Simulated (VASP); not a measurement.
# Si2SbAs (P-6m2) in VASP: further runs

Si2SbAs is run at these levels: PBEsol; tasks: single point, relaxation of cell and atoms.

Program: VASP 6.6.1. These are calculated values, not measurements. Logs are shortened: lines on timing, memory, paths and dates and some standing lists are left out, and cuts for length are marked.

## 1. The cell of the first run

The structure is hexagonal, space group P-6m2 (No. 187). The conventional cell has a = 3.722 Å, b = 3.722 Å, c = 6.576 Å, α = 90.00°, β = 90.00°, γ = 120.00°. Within 3.8 Å of Si (site symmetry 3m) lie 3 As at 2.64 Å and 3 Sb at 2.77 Å and 8 Si at 3.07 to 3.72 Å. Sb (site symmetry -6m2) has 6 Si at 2.77 Å and 6 Sb at 3.72 Å and 6 As at 3.93 Å within 4.0 Å. As (site symmetry -6m2) has 6 Si at 2.64 Å within 3.5 Å.

## 2. Single point, PBEsol

Input file INCAR:

```
SYSTEM = Si2SbAs
PREC = Accurate
ENCUT = 520
EDIFF = 1E-6
ISMEAR = 0
SIGMA = 0.1
LREAL = .False.
LASPH = .True.
NELM = 100
ALGO = Normal
ISIF = 2
LWAVE = .False.
LCHARG = .False.
GGA = PS
NBANDS = 17
```

Input file KPOINTS:

```
regular mesh
0
Gamma
  12 12 8
  0 0 0
```

Input file POSCAR:

```
Si2SbAs
1.0
    3.7219042924      0.0000000000      0.0000000000
   -1.8609521462      3.2232636676      0.0000000000
    0.0000000000      0.0000000000      6.5763737051
Si Sb As
2 1 1
Direct
    0.6666666667      0.3333333333      0.7335133270
    0.6666666667      0.3333333333      0.2664866730
    0.0000000000      0.0000000000      0.0000000000
    0.3333333333      0.6666666667      0.5000000000
```

Potentials or basis: VASP PAW PBE potentials, release 64 (Si, Sb, As).

Run with:

```
$ cat potpaw_PBE.64/Si/POTCAR potpaw_PBE.64/Sb/POTCAR potpaw_PBE.64/As/POTCAR > POTCAR
$ mpirun -np 1 vasp_std > vasp.out
```

OUTCAR:

```text
SYSTEM = Si2SbAs
   PREC = Accurate
   ENCUT = 520
   EDIFF = 1E-6
   ISMEAR = 0
   LREAL = .False.
   LASPH = .True.
   NELM = 100
   ISIF = 2
   GGA = PS

 ion  position               nearest neighbor table
   1  0.667  0.333  0.734-   4 2.64   4 2.64   4 2.64   3 2.77   3 2.77   3 2.77   2 3.07
   2  0.667  0.333  0.266-   4 2.64   4 2.64   4 2.64   3 2.77   3 2.77   3 2.77   1 3.07
   3  0.000  0.000  0.000-   1 2.77   2 2.77   1 2.77   2 2.77   1 2.77   2 2.77
   4  0.333  0.667  0.500-   1 2.64   2 2.64   1 2.64   2 2.64   1 2.64   2 2.64

  LATTYP: Found a hexagonal cell.
 ALAT       =     3.7219042924
 C/A-ratio  =     1.7669378868

  Lattice vectors:

 A1 = (   3.7219042924,   0.0000000000,   0.0000000000)
 A2 = (  -1.8609521462,   3.2232636676,   0.0000000000)
 A3 = (   0.0000000000,   0.0000000000,   6.5763737051)

Analysis of symmetry for initial positions (statically):
=====================================================================
 Subroutine PRICEL returns:
 Original cell was already a primitive cell.

 Routine SETGRP: Setting up the symmetry group for a
 hexagonal supercell.

 Subroutine GETGRP returns: Found 12 space group operations
 (whereof 12 operations were pure point group operations)
 out of a pool of 24 trial point group operations.

The static configuration has the point symmetry D_3h.

Analysis of symmetry for dynamics (positions and initial velocities):
=====================================================================
 Subroutine PRICEL returns:
 Original cell was already a primitive cell.

 Routine SETGRP: Setting up the symmetry group for a
 hexagonal supercell.

 Subroutine GETGRP returns: Found 12 space group operations
 (whereof 12 operations were pure point group operations)
 out of a pool of 24 trial point group operations.

The dynamic configuration has the point symmetry D_3h.

 Subroutine INISYM returns: Found 12 space group operations
 (whereof 12 operations are pure point group operations),
 and found     1 'primitive' translations

----------------------------------------------------------------------------------------

                                     Primitive cell

  volume of cell :      78.8946

  direct lattice vectors                    reciprocal lattice vectors
     3.721904292  0.000000000  0.000000000     0.268679665  0.155122277  0.000000000
    -1.860952146  3.223263668  0.000000000     0.000000000  0.310244554  0.000000000
[... 80 lines left out ...]
   PREC   = accura    normal or accurate (medium, high low for compatibility)
   ISTART =      0    job   : 0-new  1-cont  2-samecut
   ICHARG =      2    charge: 1-file 2-atom 10-const
   ISPIN  =      1    spin polarized calculation?
   LNONCOLLINEAR =      F non collinear calculations
   LSORBIT =      F    spin-orbit coupling
   LASPH  =      T    aspherical Exc in radial PAW
   ENCUT  =  520.0 eV  38.22 Ry    6.18 a.u.   6.92  6.92 12.23*2*pi/ulx,y,z
   NELM   =    100;   NELMIN=  2; NELMDL= -5     # of ELM steps
   EDIFF  = 0.1E-05   stopping-criterion for ELM
   LREAL  =      F    real-space projection
[... 7 lines left out ...]
   TEBEG  =    0.0;   TEEND  =   0.0 temperature during run
   PSTRESS=    0.0 pullay stress
   NELECT =      18.0000    total number of electrons
   NUPDOWN=      -1.0000    fix difference up-down
   EMIN   =  10.00;   EMAX   =-10.00  energy-range for DOS
   EFERMI =   0.00;   METHOD = LEGACY
   ISMEAR =     0;   SIGMA  =   0.10  broadening in eV -4-tet -1-fermi 0-gaus
   EFERMI_NEDOS =   21; number of points for ismear=-14 and -15
   IALGO  =     38    algorithm
   IMIX   =      4    mixing-type and parameters
     AMIX     =   0.40;   BMIX     =  1.00
     AMIX_MAG =   1.60;   BMIX_MAG =  1.00
  volume/ion in A,a.u.               =      19.72       133.10
  Fermi-wavevector in a.u.,A,eV,Ry     =   1.000345  1.890378 13.615217  1.000690
  Thomas-Fermi vector in A             =   2.132695
   LORBIT       =      0    0 simple, 1 ext, 2 COOP (PROOUT), +10 PAW based schemes
   GGA     = PS    functional components
   LHFCALC =     F    Hartree Fock is set to
   AEXX    =    0.0000 exact exchange contribution
   IVDW    =     0    specifies the selected vdW correction
   LEPSILON=     F    determine dielectric tensor
   LRPA    =     F    only Hartree local field effects (RPA)
 non-spin polarized calculation
 Gauss-broadening in eV      SIGMA  =   0.10
  energy-cutoff  :      520.00
  volume of cell :       78.89
 maximum number of plane-waves:      2148
 NGX is ok and might be reduce to    28
   NGX = 13   NGY = 13   NGZ = 25

 number of electron      18.0000000 magnetization

 Free energy of the ion-electron system (eV)
  ---------------------------------------------------
  ext. energy  EPLUGINS =         0.00000000
  ---------------------------------------------------
  free energy    TOTEN  =       -20.25816994 eV

  energy without entropy =      -20.24963910  energy(sigma->0) =      -20.25390452

 E-fermi :   7.8754     XC(G=0): -10.5088

 val. band max:        7.8646462678   @ k =   0.3333   0.0833   0.3750
 cond. band min:       7.8949613598   @ k =   0.0833  -0.0000   0.0000
 fundamental gap:      0.0303150921
 Fermi energy:         7.8753623313

 k-point     1 :       0.0000    0.0000    0.0000
  band No.  band energies     occupation
      1      -6.1656      2.00000
      2      -3.4510      2.00000
      3      -1.6570      2.00000
      4       6.1677      2.00000
      5       6.3411      2.00000
      6       6.5797      2.00000
[... 457 lines left out ...]
      4       0.8893      2.00000
      5       2.9625      2.00000
      6       4.7467      2.00000
[... 9 lines left out ...]
     16      14.1806      0.00000
     17      15.4210      0.00000

 [... further k-points ...]
[... 5 lines left out ...]
  --------------------------------------------------------------------------------------
  -------------------------------------------------------------------------------------
  Total        0.1195591      0.1195591      0.2088812      0.0000000      0.0000000      0.0000000
  in kB        2.4279830      2.4279830      4.2419200      0.0000000      0.0000000      0.0000000
  external PRESSURE =       3.0326287 kB  Pullay stress =       0.0000000 kB

 VOLUME and BASIS-vectors are now :
 -----------------------------------------------------------------------------
  energy-cutoff  :      520.00
  volume of cell :       78.89
      direct lattice vectors                 reciprocal lattice vectors
     3.721904292  0.000000000  0.000000000     0.268679665  0.155122277  0.000000000
    -1.860952146  3.223263668  0.000000000     0.000000000  0.310244554  0.000000000
     0.000000000  0.000000000  6.576373705     0.000000000  0.000000000  0.152059485

 POSITION                                       TOTAL-FORCE (eV/Angst)
 -----------------------------------------------------------------------------------
      1.86095      1.07442      4.82386         0.000000     -0.000000     -0.018687
      1.86095      1.07442      1.75252         0.000000     -0.000000      0.018687
      0.00000      0.00000      0.00000        -0.000000      0.000000      0.000000
     -0.00000      2.14884      3.28819         0.000000      0.000000      0.000000
 -----------------------------------------------------------------------------------
    total drift:                               -0.000000      0.000000     -0.000000

  FREE ENERGIE OF THE ION-ELECTRON SYSTEM (eV)
  ---------------------------------------------------
  free  energy   TOTEN  =       -20.2581699373 eV

  energy  without entropy=      -20.2496391001  energy(sigma->0) =      -20.25390452
```

OSZICAR:

```text
N       E                     dE             d eps       ncg     rms          rms(c)
DAV:   1     0.447005782733E+02    0.44701E+02   -0.66629E+03  3230   0.859E+02
DAV:   2    -0.174389369067E+02   -0.62140E+02   -0.58658E+02  4247   0.137E+02
DAV:   3    -0.203075882403E+02   -0.28687E+01   -0.28250E+01  4135   0.292E+01
DAV:   4    -0.203332694260E+02   -0.25681E-01   -0.25655E-01  4183   0.323E+00
DAV:   5    -0.203335477744E+02   -0.27835E-03   -0.27828E-03  4228   0.333E-01    0.488E+00
DAV:   6    -0.202829613859E+02    0.50586E-01   -0.17088E-02  4083   0.682E-01    0.288E+00
DAV:   7    -0.202583440377E+02    0.24617E-01   -0.33807E-02  3967   0.892E-01    0.185E-01
DAV:   8    -0.202581746272E+02    0.16941E-03   -0.20334E-03  3875   0.261E-01    0.981E-02
DAV:   9    -0.202581700425E+02    0.45847E-05   -0.32227E-04  4168   0.889E-02    0.288E-02
DAV:  10    -0.202581700747E+02   -0.32111E-07   -0.20535E-05  4018   0.257E-02    0.153E-02
DAV:  11    -0.202581699373E+02    0.13731E-06   -0.35934E-06  3727   0.102E-02
   1 F= -.20258170E+02 E0= -.20253905E+02  d E =-.853084E-02
```

stdout:

```text
POSCAR found type information on POSCAR SiSbAs
 POSCAR found :  3 types and       4 ions
 scaLAPACK will be used
 -----------------------------------------------------------------------------
|                                                                             |
|                                                                             |
|     You enforced a specific xc type in the INCAR file but a different       |
|     I HOPE YOU KNOW WHAT YOU ARE DOING!                                     |
|                                                                             |
 -----------------------------------------------------------------------------

 LDA part: xc-table for (Slater+PW92), standard interpolation
 POSCAR, INCAR and KPOINTS ok, starting setup
 FFT: planning ... GRIDC
 FFT: planning ... GRID_SOFT
 FFT: planning ... GRID
 WAVECAR not read
 entering main loop
```

Wall time 1.9 min (1 thread of Oxide Virtual Turin-like, shared host); peak memory 0.25 GiB.

What came out:

```
Free energy            : -20.2582 eV
Pressure               : 0.3 GPa
Largest force          : 0.019 eV/Å
Band gap on the k mesh : zero (bands 9 and 10 overlap by 3.35 eV)
```

Forces in eV/Å, atoms in the order of the input:
```
Si   0.000  0.000 -0.019
Si   0.000  0.000  0.019
Sb   0.000  0.000  0.000
As   0.000  0.000  0.000
```

Stress tensor (GPa, compression positive):
```
0.24 0.00 0.00
0.00 0.24 0.00
0.00 0.00 0.42
```

Levels at points of the mesh, in eV from the Fermi level:
| k point | band 7 | band 8 | band 9 | band 10 | band 11 | band 12 |
| --- | --- | --- | --- | --- | --- | --- |
| (0.00, 0.00, 0.00) | -1.30 | 0.22 | 0.22 | 1.90 | 2.13 | 2.13 |
| (0.50, 0.00, 0.00) | -3.45 | -0.43 | -0.09 | 0.04 | 0.64 | 1.62 |
| (0.00, 0.00, 0.50) | 0.05 | 0.16 | 0.16 | 1.66 | 2.30 | 2.30 |
| (0.50, 0.00, 0.50) | -2.98 | -2.71 | -2.34 | -2.06 | 1.50 | 1.96 |

Caveat: the PAW data sets were made with another functional, which shifts forces and pressure a little; spin-orbit coupling is left out, which moves the levels of the heavy elements.

## 3. Relaxation of cell and atoms, PBEsol

This run uses another cell than the first one, of 19.81 Å³/atom.

Input file INCAR:

```
SYSTEM = Si2SbAs
  PREC = Accurate
  ENCUT = 600
  EDIFF = 1E-6
  ISMEAR = 0
  SIGMA = 0.1
  LREAL = .False.
  LASPH = .True.
  NELM = 60
  ALGO = Fast
  ISIF = 3
  LWAVE = .False.
  LCHARG = .False.
  GGA = PS
  IBRION = 2
  NSW = 80
  EDIFFG = -0.01
```

Input file KPOINTS:

```
Automatic mesh
0
Gamma
  12 12 8
  0 0 0
```

Input file POSCAR:

```
Si2SbAs
1.0
    3.7526538518      0.0000000000      0.0000000000
   -1.8763269259      3.2498935673      0.0000000000
    0.0000000000      0.0000000000      6.4983343146
Si Sb As
2 1 1
Direct
    0.6666666667      0.3333333333      0.7322766270
    0.6666666667      0.3333333333      0.2677233730
    0.0000000000      0.0000000000      0.0000000000
    0.3333333333      0.6666666667      0.5000000000
```

Potentials or basis: VASP PAW PBE potentials, release 64 (Si, Sb, As).

Run with:

```
$ cat potpaw_PBE.64/Si/POTCAR potpaw_PBE.64/Sb/POTCAR potpaw_PBE.64/As/POTCAR > POTCAR
$ mpirun -np 1 vasp_std > vasp.out
```

Wall time 4.9 min (1 thread of Oxide Virtual Turin-like, shared host); peak memory 0.29 GiB.

It converged, with:

```yaml
Free_energy: -20.2586 eV
Relaxed_volume: 19.79 Å³/atom
Relaxed_cell: a = 3.723 Å, b = 3.723 Å, c = 6.593 Å, α = 90.00°, β = 90.00°, γ = 120.00°
Space_group_after_relaxing_to_0.1_Å: P-6m2 (No. 187)
Energy_gained_by_relaxing: 1.8 meV/atom
Ionic_steps: 7
Pressure_after_relaxing: 0.0 GPa
Band_gap_on_the_k_mesh: zero (bands 9 and 10 overlap by 3.33 eV)
```

Step by step:
| step | energy change (eV) | largest force (eV/Å) | pressure (GPa) | volume (Å³) |
| --- | --- | --- | --- | --- |
| 1 | 0.0000 | 0.1193 | 0.10 | 79.25 |
| 2 | -0.0053 | 0.0261 | -0.13 | 79.39 |
| 3 | -0.0065 | 0.0381 | -0.31 | 79.49 |
| 4 | -0.0070 | 0.0319 | 0.16 | 79.01 |
| 5 | -0.0070 | 0.0334 | 0.06 | 79.12 |
| 6 | -0.0071 | 0.0140 | 0.02 | 79.14 |
| 7 | -0.0071 | 0.0014 | 0.00 | 79.16 |

Final structure:
```
CELL_PARAMETERS angstrom
3.72331 0.00000 0.00000
-1.86165 3.22448 0.00000
0.00000 0.00000 6.59316
ATOMIC_POSITIONS crystal
Si 0.66667 0.33333 0.73322
Si 0.66667 0.33333 0.26678
Sb 0.00000 0.00000 0.00000
As 0.33333 0.66667 0.50000
```

Levels at points of the mesh, in eV from the Fermi level:
```
           k point  band 7  band 8  band 9  band 10  band 11  band 12
(0.00, 0.00, 0.00)   -1.28    0.25    0.25     1.89     2.13     2.13
(0.50, 0.00, 0.00)   -3.43   -0.42   -0.08     0.04     0.64     1.61
(0.00, 0.00, 0.50)    0.05    0.18    0.18     1.67     2.31     2.31
(0.50, 0.00, 0.50)   -2.97   -2.71   -2.35    -2.03     1.51     1.97
```

Caveat: the PAW data sets were made with another functional, which shifts forces and pressure a little; spin-orbit coupling is left out, which moves the levels of the heavy elements.

The gap in the log of VASP goes by the Fermi energy; the results here count the filled bands.